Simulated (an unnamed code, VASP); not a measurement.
# Cross-check of Ge4P8O27 (V_O hop (2.5 A)) between VASP and the unnamed code

Aim: how closely do two programs agree when they are given the same cell, functional and k mesh? The cell is taken from a series of runs on this material, whose earlier steps may have relaxed, scaled, displaced or heated it; both programs get it as it stands.

Program: the unnamed code. Level of theory: plane waves, with VASP 6.6.1 beside it; HSE06. Results are calculated unless marked as measured.

## Step 1: The structure

The cell holds 39 atoms: 4 Ge, 8 P and 27 O. Its edges and angles: a = 7.146 Å, b = 9.188 Å, c = 7.790 Å, α = 89.8°, β = 93.4°, γ = 68.7°. It derives from GeP2O7 (GeP2O7 (P-1)). Nearest the centre at fractional (0.195, 0.657, 0.352): P9 at 0.88 Å, O30 at 1.02 Å, O13 at 2.11 Å, O38 at 2.18 Å, O19 at 2.55 Å, Ge1 at 2.63 Å, P6 at 2.64 Å, O22 at 2.68 Å.

## Step 2: VASP: single point, HSE06

A single point takes one fixed geometry, so differences don't come from the geometry; what else differs is listed under the comparison.

Lines of VASP's logs that name or quote its potential files are left out.

The run reads the wave functions of an earlier VASP run, which isn't shown here.

Input file INCAR:

```
SYSTEM = Ge4P8O27
PREC = Accurate
ENCUT = 520
EDIFF = 1E-06
NELM = 100
ISMEAR = 0
SIGMA = 0.01
LREAL = Auto
ALGO = Normal
LHFCALC = .TRUE.
AEXX = 0.25
GGA = PE
HFSCREEN = 0.208
LASPH = .TRUE.
NBANDS = 156
PRECFOCK = Fast
LORBIT = 11
LWAVE = .FALSE.
LCHARG = .FALSE.
ISIF = 2
```

Input file POSCAR:

```
Ge4P8O27
1.0
    2.8999991606      6.5314101349     -0.0018195861
   -6.4676804661      6.5259955501     -0.0075578600
   -0.3872511860     -0.3274598715      7.7737894230
Ge P O
4 8 27
Direct
    0.9963161402      0.5039604972      0.4982500778
    0.4965744772      0.9995441105      0.4991325768
    0.0056502477      0.9994523960      0.0014410775
    0.4999294384      0.4984007860      0.9981080511
    0.0673111257      0.1876711387      0.3129981572
    0.5437882644      0.6850010497      0.3053701444
    0.4297195280      0.3138347089      0.6894695078
    0.9285962661      0.8174258290      0.6861333578
    0.2034990545      0.6877485045      0.2458341064
    0.6736478902      0.1869317740      0.2377107872
    0.3273675992      0.8098375097      0.7606371420
    0.8273110989      0.3113232025      0.7616753279
    0.0986032144      0.8616875984      0.1952086160
    0.5795932509      0.3607169035      0.1914948001
    0.4171264854      0.6356909122      0.8051231846
    0.9259817466      0.1379718464      0.8089073407
    0.2193719606      0.0821765713      0.4484636439
    0.7077961478      0.5796129276      0.4351161577
    0.2748976640      0.4236628088      0.5594015306
    0.7741755814      0.9259347217      0.5534221312
    0.8648599704      0.1664417400      0.3665443100
    0.1347256325      0.8329629028      0.6309893301
    0.6338575286      0.3321889988      0.6355600695
    0.4584005531      0.1414743449      0.6776200134
    0.9480738974      0.6462743229      0.6757395602
    0.0368518306      0.3613819075      0.3212845093
    0.5188233914      0.8576929255      0.3221380297
    0.4755259903      0.8535335590      0.6600364866
    0.9697774214      0.3594972117      0.6585016712
    0.0582473748      0.6462651149      0.3578926368
    0.5254051382      0.1405695886      0.3354173467
    0.4053019791      0.3582998293      0.8784121571
    0.9081403356      0.8619003560      0.8753702993
    0.0966699432      0.1410476348      0.1251343796
    0.5904087433      0.6409115183      0.1171837981
    0.2600240715      0.9136842616      0.9149256098
    0.7571806614      0.4131904840      0.9171948575
    0.2477999076      0.5831404908      0.0875038962
    0.7484666338      0.0829277488      0.0842369844
```

Input file KPOINTS:

```
Automatic mesh
0
Gamma
1 1 1
0 0 0
```

Potentials, in the order of the species: Ge_d, P and O (PBE family, release 64).

Command:

```console
$ export OMP_NUM_THREADS=3
$ mpirun -np 1 vasp_gam
```

Numbers of over 12 decimals in the logs are rounded to 6 here.

The program printed:

```text
[banner, memory and clock lines left out]
running    1 mpi-ranks, on    1 nodes
[...]
Offloading initialized ...    1 GPUs detected
[...]
LDA part: xc-table for (Slater+PW92), standard interpolation
 found WAVECAR, reading the header
 POSCAR, INCAR and KPOINTS ok, starting setup
[...]
reading WAVECAR
 the WAVECAR file was read successfully
 initial charge from wavefunction
 entering main loop
       N       E                     dE             d eps       ncg     rms          rms(c)
DAV:   1    -0.344129849346E+03   -0.34413E+03   -0.72411E+00   456   0.167E+01    0.460E+00
DAV:   2    -0.344222026032E+03   -0.92177E-01   -0.73032E-01   376   0.305E+00    0.518E+00
DAV:   3    -0.344192642106E+03    0.29384E-01   -0.66093E-02   400   0.935E-01    0.326E+00
DAV:   4    -0.344186265621E+03    0.63765E-02   -0.16421E-02   368   0.396E-01    0.172E+00
[...]
DAV:  10    -0.344183028883E+03    0.68133E-05   -0.27830E-06   264   0.688E-03    0.483E-02
DAV:  11    -0.344183026728E+03    0.21547E-05   -0.13343E-06   224   0.520E-03    0.266E-02
DAV:  12    -0.344183026084E+03    0.64381E-06   -0.58747E-07   216   0.388E-03
   1 F= -.34418303E+03 E0= -.34418303E+03  d E =-.330335E-77
```

From OUTCAR (step 2):

```text
  Total      -15.7454576    -20.3179163    -16.5460416     -0.7556389     -0.8883941     -2.7641875
  in kB      -53.0520780    -68.4583266    -55.7495316     -2.5460176     -2.9933173     -9.3135364
  external PRESSURE =     -59.0866454 kB  Pullay stress =       0.0000000 kB

 POSITION                                       TOTAL-FORCE (eV/Angst)
 -----------------------------------------------------------------------------------
     -0.56309      9.63304      3.86767         0.044985      0.051585      0.032073
     -5.21796      9.60291      3.87169         0.007254     -0.010208     -0.017604
     -6.44831      6.55885      0.00364         0.022574      0.003167      0.021309
     -2.16022      6.19097      7.75441        -0.028806      0.004920      0.039250
     -1.13980      1.56188      2.43164         0.014435      0.101511      0.030571
     -2.97164      7.92202      2.36772         0.063238      0.555725     -0.258831
     -1.05059      4.62898      5.35664         0.006314     -0.121381     -0.012330
     -2.85963     11.17488      5.32599        -0.013379     -0.134611     -0.009314
     -3.95319      5.73688      1.90549        -0.379706     -0.447617     -0.296793
      0.65251      5.54195      1.84528        -0.190429     -0.271712      0.059512
     -4.58296      7.17409      5.90632         0.197813      0.286626     -0.045231
      0.09070      7.18578      5.91725         0.196464      0.275070     -0.057557
     -5.36277      6.20346      1.51082         0.570433     -0.194565     -0.063562
     -0.72634      6.07689      1.48486         0.621059     -0.196674     -0.070435
[...]
-----------------------------------------------------------------------------------
    total drift:                                0.006153      0.015461      0.019227

  FREE ENERGIE OF THE ION-ELECTRON SYSTEM (eV)
  ---------------------------------------------------
  free  energy   TOTEN  =      -344.1830260840 eV

  energy  without entropy=     -344.1830260840  energy(sigma->0) =     -344.18302608

[... 3 further parts left out ...]
[key lines of the parts left out:]
E-fermi :   0.3303
```

The run ends at a pressure of -5.91 GPa, with forces up to 0.74 eV/Å.

[end of part 1 of 2]

[Lines on the potential files, build, host, timing and source positions are cut from VASP's logs without a mark.]

[Logs are printed without paths, hosts, clocks, repeated set-up lines and the standing remarks that a program may print on its own settings, such as how far it seeks lower states.]

[Hosts, paths, dates, database ids (printed as entryN), source tags and the programs' standing remarks are cut or masked in the printed files.]

[VASP runs that did not converge can be left out without a line of their own.]
